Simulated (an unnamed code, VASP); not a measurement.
**Cross-check of GaN between VASP and the unnamed code**

One calculation is typed for both programs; each brings its own data sets. How far apart do they land? The cell is taken from a series of runs on this material, whose earlier steps may have relaxed, scaled, displaced or heated it; both programs get it as it stands.

Program: the unnamed code. Level of theory: plane waves, with VASP 6.6.1 beside it; LDA. Results are calculated unless marked as measured.

### 1. The structure

Symmetry: I-4m2, No. 119, tetragonal system. The conventional cell has a = 3.187 Å, b = 3.187 Å, c = 4.530 Å, α = 90.00°, β = 90.00°, γ = 90.00°. Nearest to Ga lie 4 N at 1.95 Å. Nearest to N lie 4 Ga at 1.95 Å. Farther neighbours and most contacts between anions are not listed.

### 2. VASP: single point, LDA

A single point takes one fixed geometry, so differences don't come from the geometry; what else differs is listed under the comparison.

Lines of VASP's logs that name or quote its potential files are left out.

Input file INCAR:

```
ALGO = Normal
EDIFF = 1E-7
ENCUT = 520
GGA = CA
ISIF = 2
ISMEAR = 0
LASPH = T
LCHARG = F
LREAL = F
LWAVE = F
NBANDS = 16
NELM = 80
PREC = Accurate
SIGMA = 0.01
```

Input file POSCAR:

```
GaN
1.0
    0.0000000000      2.2535010000      2.2647685050
    2.2535010000      0.0000000000      2.2647685050
    2.2535010000      2.2535010000      0.0000000000
Ga N
1 1
Direct
    0.0000000000      0.0000000000      0.0000000000
    0.2500000000      0.2500000000      0.2500000000
```

Input file KPOINTS:

```
k-points
0
Gamma
  8 8 8
```

PAW data sets: Ga_d and N (LDA family, release 64).

Command:

```bash
> mpirun -np 1 vasp_std > vasp.out
```

Numbers of over 12 decimals in the logs are rounded to 6 here.

The program printed:

```text
[banner, memory and clock lines left out]
POSCAR found type information on POSCAR GaN
 POSCAR found :  2 types and       2 ions
 LDA part: xc-table for (Slater(with rela. corr.)+CA(PZ))
 , standard interpolation
 POSCAR, INCAR and KPOINTS ok, starting setup
 FFT: planning ... GRIDC
 FFT: planning ... GRID_SOFT
 FFT: planning ... GRID
 WAVECAR not read
 entering main loop
N       E                     dE             d eps       ncg     rms          rms(c)
DAV:   1     0.801174134836E+02    0.80117E+02   -0.95647E+03  2128   0.202E+03
DAV:   2    -0.105737450341E+02   -0.90691E+02   -0.85114E+02  2184   0.330E+02
DAV:   3    -0.158761117009E+02   -0.53024E+01   -0.52860E+01  2208   0.669E+01
DAV:   4    -0.159296862802E+02   -0.53575E-01   -0.53570E-01  2408   0.713E+00
DAV:   5    -0.159304232774E+02   -0.73700E-03   -0.73699E-03  2304   0.787E-01    0.746E+00
DAV:   6    -0.139879061625E+02    0.19425E+01   -0.49819E+00  2816   0.400E+01    0.269E+00
DAV:   7    -0.139561302972E+02    0.31776E-01   -0.24172E-01  2072   0.613E+00    0.168E+00
DAV:   8    -0.139317128937E+02    0.24417E-01   -0.75766E-02  2296   0.270E+00    0.744E-01
DAV:   9    -0.139281889165E+02    0.35240E-02   -0.10385E-02  2368   0.202E+00    0.241E-01
DAV:  10    -0.139283674745E+02   -0.17856E-03   -0.12873E-03  2328   0.436E-01    0.121E-01
DAV:  11    -0.139282695321E+02    0.97942E-04   -0.26836E-04  2872   0.297E-01    0.270E-02
DAV:  12    -0.139282714545E+02   -0.19225E-05   -0.17487E-05  2152   0.387E-02    0.581E-03
DAV:  13    -0.139282712931E+02    0.16141E-06   -0.63871E-07  2896   0.129E-02    0.652E-03
DAV:  14    -0.139282712769E+02    0.16198E-07   -0.12979E-07  1528   0.286E-03
   1 F= -.13928271E+02 E0= -.13928271E+02  d E =-.254276E-12
```

From OUTCAR (step 2):

```text
 ion  position               nearest neighbor table
   1  0.000  0.000  0.000-   2 1.95   2 1.95   2 1.95   2 1.95
   2  0.250  0.250  0.250-   1 1.95   1 1.95   1 1.95   1 1.95

----------------------------------------------------------------------------------------

  volume of cell :      23.0022

  direct lattice vectors                    reciprocal lattice vectors
     0.000000000  2.253501000  2.264768505    -0.221876982  0.221876982  0.220773116
     2.253501000  0.000000000  2.264768505     0.221876982 -0.221876982  0.220773116
     2.253501000  2.253501000  0.000000000     0.221876982  0.221876982 -0.220773116

 Following reciprocal coordinates:
            Coordinates               Weight
  0.000000  0.000000  0.000000      1.000000
  0.125000  0.000000  0.000000      8.000000
  0.250000  0.000000  0.000000      8.000000
  0.375000 -0.000000  0.000000      8.000000
  0.500000  0.000000  0.000000      4.000000
  0.125000  0.125000  0.000000      2.000000
  0.250000  0.125000  0.000000      8.000000
  0.375000  0.125000  0.000000      8.000000
  0.500000  0.125000  0.000000      8.000000
 -0.375000  0.125000  0.000000      8.000000
 -0.250000  0.125000  0.000000      8.000000
 -0.125000  0.125000  0.000000      4.000000
  0.250000  0.250000  0.000000      2.000000
  0.375000  0.250000  0.000000      8.000000
  0.500000  0.250000  0.000000      8.000000
 -0.375000  0.250000  0.000000      8.000000
 -0.250000  0.250000  0.000000      4.000000
  0.375000  0.375000  0.000000      2.000000
  0.500000  0.375000  0.000000      8.000000
 -0.375000  0.375000  0.000000      4.000000
  0.500000  0.500000  0.000000      1.000000
  0.125000  0.000000  0.125000      4.000000
  0.250000  0.000000  0.125000     16.000000
  0.375000 -0.000000  0.125000     16.000000
 [... further k-points ...]
   k-points           NKPTS =     59   k-points in BZ     NKDIM =     59   number of bands    NBANDS=     16
   number of dos      NEDOS =    301   number of ions     NIONS =      2
   total plane-waves  NPLWV =  13824
[...]
8       3.9270      2.00000
      9       4.7793      2.00000
     10       8.8443      0.00000
     11      13.7308      0.00000
     12      15.2295      0.00000
     13      15.5624      0.00000
     14      20.4360      0.00000
     15      21.2409      0.00000
     16      23.9756      0.00000

 k-point    13 :       0.2500    0.2500    0.0000
  band No.  band energies     occupation
      1     -10.1138      2.00000
      2      -8.4313      2.00000
      3      -8.4313      2.00000
      4      -8.4053      2.00000
      5      -8.2221      2.00000
      6      -8.0348      2.00000
      7       1.5380      2.00000
      8       3.4966      2.00000
      9       3.4966      2.00000
     10       9.4618      0.00000
     11      12.1921      0.00000
     12      16.3762      0.00000
     13      16.7512      0.00000
     14      16.7512      0.00000
     15      26.3342      0.00000
     16      27.0256      0.00000

 k-point    14 :       0.3750    0.2500    0.0000
  band No.  band energies     occupation
      1      -9.9382      2.00000
      2      -8.4397      2.00000
      3      -8.3864      2.00000
      4      -8.3683      2.00000
      5      -8.2073      2.00000
      6      -7.4810      2.00000
      7       0.2468      2.00000
      8       2.7743      2.00000
      9       3.1116      2.00000
     10       9.7351      0.00000
     11      12.1419      0.00000
     12      15.2548      0.00000
     13      17.1480      0.00000
     14      18.1703      0.00000
     15      26.4398      0.00000
     16      26.4733      0.00000

 k-point    15 :       0.5000    0.2500    0.0000
  band No.  band energies     occupation
      1      -9.8559      2.00000
      2      -8.4595      2.00000
      3      -8.3751      2.00000
      4      -8.3248      2.00000
      5      -8.2075      2.00000
      6      -6.7035      2.00000
      7      -1.0126      2.00000
      8       1.8281      2.00000
      9       3.0815      2.00000
     10      10.2600      0.00000
     11      12.4837      0.00000
     12      15.1129      0.00000
     13      16.9817      0.00000
     14      19.1026      0.00000
     15      25.9548      0.00000
     16      26.3567      0.00000

 [... further k-points ...]

------------------------ aborting loop because EDIFF is reached ----------------------------------------

  FORCE on cell =-STRESS in cart. coord.  units (eV):
  Direction    XX          YY          ZZ          XY          YZ          ZX
  --------------------------------------------------------------------------------------
  augment   125.06062   125.06062   125.07167    -0.00002    -0.00002    -0.00002
  -------------------------------------------------------------------------------------
  Total       -0.8881343     -0.8881343     -0.9834292      0.0000000     -0.0000000      0.0000000
  in kB      -61.8614210    -61.8614210    -68.4990181      0.0000000     -0.0000000      0.0000000
  external PRESSURE =     -64.0739533 kB  Pullay stress =       0.0000000 kB

 VOLUME and BASIS-vectors are now :
 -----------------------------------------------------------------------------
  energy-cutoff  :      520.00
  volume of cell :       23.00
      direct lattice vectors                 reciprocal lattice vectors
     0.000000000  2.253501000  2.264768505    -0.221876982  0.221876982  0.220773116
     2.253501000  0.000000000  2.264768505     0.221876982 -0.221876982  0.220773116
     2.253501000  2.253501000  0.000000000     0.221876982  0.221876982 -0.220773116

 POSITION                                       TOTAL-FORCE (eV/Angst)
 -----------------------------------------------------------------------------------
      0.00000      0.00000      0.00000         0.000000      0.000000      0.000000
      1.12675      1.12675      1.13238        -0.000000     -0.000000     -0.000000
 -----------------------------------------------------------------------------------
    total drift:                                0.000002      0.000002      0.000002

  FREE ENERGIE OF THE ION-ELECTRON SYSTEM (eV)
  ---------------------------------------------------
  free  energy   TOTEN  =       -13.9282712769 eV

  energy  without entropy=      -13.9282712769  energy(sigma->0) =      -13.92827128

[... 9 further parts left out ...]
```

The run ends at a pressure of -6.41 GPa.

### 3. The unnamed code: single point, LDA

The unnamed code runs on its PAW soft_1 files.

The same cell, functional (in two slightly different forms), mesh and smearing now go to the unnamed code, which takes its cutoff from its data sets.

Input file input.yaml:

```yaml
crystal:
  lattice:
    - [0.0, 2.253501, 2.264768505]
    - [2.253501, 0.0, 2.264768505]
    - [2.253501, 2.253501, 0.0]
  atoms:
    - { symbol: Ga, position: [0.0, 0.0, 0.0] }
    - { symbol: "N", position: [0.25, 0.25, 0.25] }
kpoints:
  mp_grid: { grid: [8, 8, 8] }
hamiltonian:
  xc: lda
  pseudopotentials: { kind: paw, paw: { folder: soft_1 }, xc_functional: pbe }
scf:
  occupations: { method: gaussian, width: 0.01 }
  n_extra_bands: 8
output:
  forces: true
  stress: true
  eigenvalues: true
  eigenstates: { kpoints: [[0.0, 0.0, 0.0], [0.0, 0.0, 0.0]] }
  write_potential: true
  volumetric_format: npy
```

Command:

```bash
> dft run input.yaml --threads 4 --pin off --max-ram 9216MiB --backend cpu --events-out ev --progress --plain --runs-dir out
```

The program printed:

```text
scf.n_extra_bands = 8 over 9 filled bands (N_el = 18.0): the run solves 17 bands
Engine: dft, aarch64-unknown-linux-gnu
Pseudopotentials: kind: paw
Pseudopotential: Ga, paw, valence charge 13, recommended cutoff 420 eV (normal), soft_1/Ga.paw
Pseudopotential: N, paw, valence charge 5, recommended cutoff 420 eV (normal), soft_1/N.paw
Functional definition: SPW92
  exchange = slater_x
  correlation = pw_c
Crystal: 2 atoms, lattice volume = 23.002 Å³
Basis set: ecut = 420 eV, 459 PW (Γ)
Bands: 17, of which v1, the nominal top of the filled ones, is band 9 counted from 1 (8 counted from 0)
Symmetry: 8 space group operations
Space group: I-4m2 (ITA 119), of the structure as read, at distance tolerance 2.8e-5 Å
k-points: 59 of 512 (time reversal used)
Non-local potential: Ga, projectors of the file, l = 0: 2, l = 1: 2, l = 2: 3, l = 3: 1
Non-local potential: N, projectors of the file, l = 0: 2, l = 1: 2, l = 2: 1
PAW form: soft (Blöchl's): semilocal exchange-correlation on the pseudo side does not see the compensation charge
PAW frozen core: Ga, regenerated for the run's functional, and the local potential with it (the file was generated under x = pbe(κ = 0.804, μ = 0.219515), c = pbe(β = 0.066725))
PAW frozen core: N, regenerated for the run's functional, and the local potential with it (the file was generated under x = pbe(κ = 0.804, μ = 0.219515), c = pbe(β = 0.066725))
PAW one-centre angular grid: Ga, 590 points (default); XC on 64 Gauss nodes
PAW one-centre angular grid: N, 110 points (default); XC on 64 Gauss nodes
Initial density: superposition of atomic densities (chi_scale 0.1, normalization cell, long waves kept (reshape's long-wave potential 0.00 eV rms))
Initial wavefunctions: pseudopotential atomic-orbital guess
Functional: x = slater, c = lda
SCF iter   1: F=—  HF=-4082.657510 eV  |F-HF|=—  |Δ(HF+E_count)|=         —  Δρ=1.01e-1  dr2=2.05e0  ethr=3.10e-3  ⟨swp⟩=5.2  Hψ=4767  notcnv=0  defer=1
preconditioner: auto → none  [insulator: Δε(μ)=2.537 eV  Ē_g=24.565 eV  σ=0.010 eV  W_gap=1.00  n_scr=8 (ndim 8)  ℏωp=32.8 eV  f_vac=0.000  D(μ)=0.00/eV (n_scr^D=0)  ε∞_Penn≈2.8]
SCF iter   2: F=—  HF=-4082.157765 eV  |F-HF|=—  |Δ(HF+E_count)|=   5.00e-1  Δρ=3.78e-2  dr2=3.23e-1  ethr=3.10e-3  ⟨swp⟩=2.0  Hψ=1764  notcnv=0  defer=183
SCF iter   3: F=—  HF=-4082.075333 eV  |F-HF|=—  |Δ(HF+E_count)|=   8.24e-2  Δρ=9.37e-3  dr2=9.71e-3  ethr=1.79e-3  ⟨swp⟩=2.8  Hψ=1532  notcnv=0  defer=183
SCF iter   4: F=—  HF=-4082.065877 eV  |F-HF|=—  |Δ(HF+E_count)|=   9.46e-3  Δρ=2.18e-3  dr2=4.41e-4  ethr=5.39e-5  ⟨swp⟩=2.3  Hψ=1806  notcnv=0  defer=181
SCF iter   5: F=—  HF=-4082.065857 eV  |F-HF|=—  |Δ(HF+E_count)|=   1.98e-5  Δρ=2.74e-4  dr2=6.16e-6  ethr=2.45e-6  ⟨swp⟩=3.0  Hψ=1577  notcnv=0  defer=181
SCF iter   6: F=—  HF=-4082.065859 eV  |F-HF|=—  |Δ(HF+E_count)|=   1.63e-6  Δρ=2.59e-5  dr2=6.50e-8  ethr=5.56e-10  ⟨swp⟩=10.8  Hψ=6802  notcnv=0
SCF iter   7: F=-4082.065859 eV  HF=-4082.065859 eV  |F-HF|=7.46e-11  |Δ(HF+E_count)|=   2.40e-9  Δρ=1.65e-6  dr2=2.97e-10  ethr=3.61e-10  ⟨swp⟩=4.1  Hψ=4196  notcnv=0
SCF 1 converged in 7 iterations: F = -4082.065859 eV  dr2 = 2.97e-10
  greatest PAW one-centre occupation: 0.996 electrons in one spin orbital (limit 2), on the Ga atom at site 0 (counted from 0), in its partial waves of l = 2
NSCF: frozen V_eff on 2 k-points
SCF converged after 7 iterations
Free energy (F): -4082.065859 eV
Harris-Foulkes:  -4082.065859 eV  (|F-HF|=7.46e-11)
Internal energy: -4082.065859 eV  (E = F + TS)
E sigma→0 (E₀):  -4082.065859 eV
Fermi energy:    10.048823 eV
--- Per-component energies (eV) ---
  E_band       = -14.478750
  E_kinetic    = 240.113743
  E_local      = -1421.405821  (includes V_loc(G=0)·N_el)
  E_nonlocal   = -51.978029
  E_hartree    = 894.529013
  E_xc         = -121.236417
  E_vxc        = -130.656337  (∫ρ·V_xc dr)
  E_paw        = -2039.095823  (= ΣΔE_a)
  E_vpaw       = -439.610578  (= ΣTr[D̂ρ^β])
  E_aug_tail   = 0.000749  (compensation charges beyond the density's cutoff)
  E_ewald      = -1584.801799
  E_core_change = 1.808525  (= ΣΔE_core)
  E_smearing   = -0.000000  (= −TS)
  E_closure    = 0.000000  (closes the sum)
  Σ components = -4082.065859   (vs F -4082.065859, Δ=0.00e0)
--- Forces (eV/Å), atoms counted from 1 ---
  atom   1  Ga    -0.00000000    -0.00000000     0.00000000
  atom   2  N     -0.00000000     0.00000000     0.00000000
  max |Σ_I F_I| component: 1.94e-16 eV/Å
--- Stress (GPa, compression-positive) ---
       -7.136704       0.000000      -0.000000
        0.000000      -7.136704       0.000000
       -0.000000       0.000000      -7.810934
  P = ⅓ Tr σ = -7.3614 GPa (-73.614 kbar)
--- Band table (eV; the first three rows and the last of 59) ---
  k-point 0: bands = [... 5 lower, -4.0741, 9.1774, 9.2011, 9.2011, 10.8965, 19.2825, 19.2825, 19.2963, ... 4 higher]
  k-point 1: bands = [... 5 lower, -4.0759, 7.6703, 9.0205, 9.0397, 12.0253, 18.5753, 19.5239, 19.5246, ... 4 higher]
  k-point 2: bands = [... 5 lower, -3.9813, 5.3350, 8.6556, 8.6828, 13.1726, 17.7763, 19.7349, 19.7712, ... 4 higher]
  k-point 58: bands = [... 5 lower, -2.2097, 2.9693, 6.5056, 6.5056, 12.4717, 15.6959, 20.6141, 22.9137, ... 4 higher]
```

The job ended after 1.1 s (4 threads of Arm Neoverse V2, shared host; peak memory 0.3 GiB).

Reading the cycles: dr2 is the Hartree energy of the density residual (eV), the measure of convergence; HF is the Harris–Foulkes estimate of the energy, which meets the free energy F at convergence.

The run ends at a pressure of -7.36 GPa.

### 4. Comparison

Known differences besides the potentials themselves: the two LDA forms differ slightly; the cutoff is 420 eV in the unnamed code and 520 eV in VASP; VASP's log shows a relativistic correction to its local exchange, the unnamed code's none. Total energies have different zeros and are not compared.

Both answers:

```
              quantity  unnamed  VASP  difference
        pressure (GPa)   -7.36  -6.41       -0.95
gap on the k mesh (eV)   1.695  1.707      -0.012
```

A gap on the mesh is an upper bound, since the band edges may lie between its points.

### 5. Results

| Quantity | Value |
| --- | --- |
| difference in gap on the k mesh (single point, LDA) | -0.012 eV |
| difference in pressure (single point, LDA) | -0.95 GPa |

What this shows: The difference in pressure is -0.95 GPa (single point, LDA), at about the 1 GPa picked in this series as the mark of a large difference. Such differences can come from data sets, numerical settings and the points named under the comparisons, not from the functional's error against experiment.

[Lines on the potential files, build, host, timing and source positions are cut from VASP's logs without a mark.]

[Logs are printed without paths, hosts, clocks, repeated set-up lines and the standing remarks that a program may print on its own settings, such as how far it seeks lower states.]

[Hosts, paths, dates, database ids (printed as entryN), source tags and the programs' standing remarks are cut or masked in the printed files.]

[VASP runs that did not converge can be left out without a line of their own.]
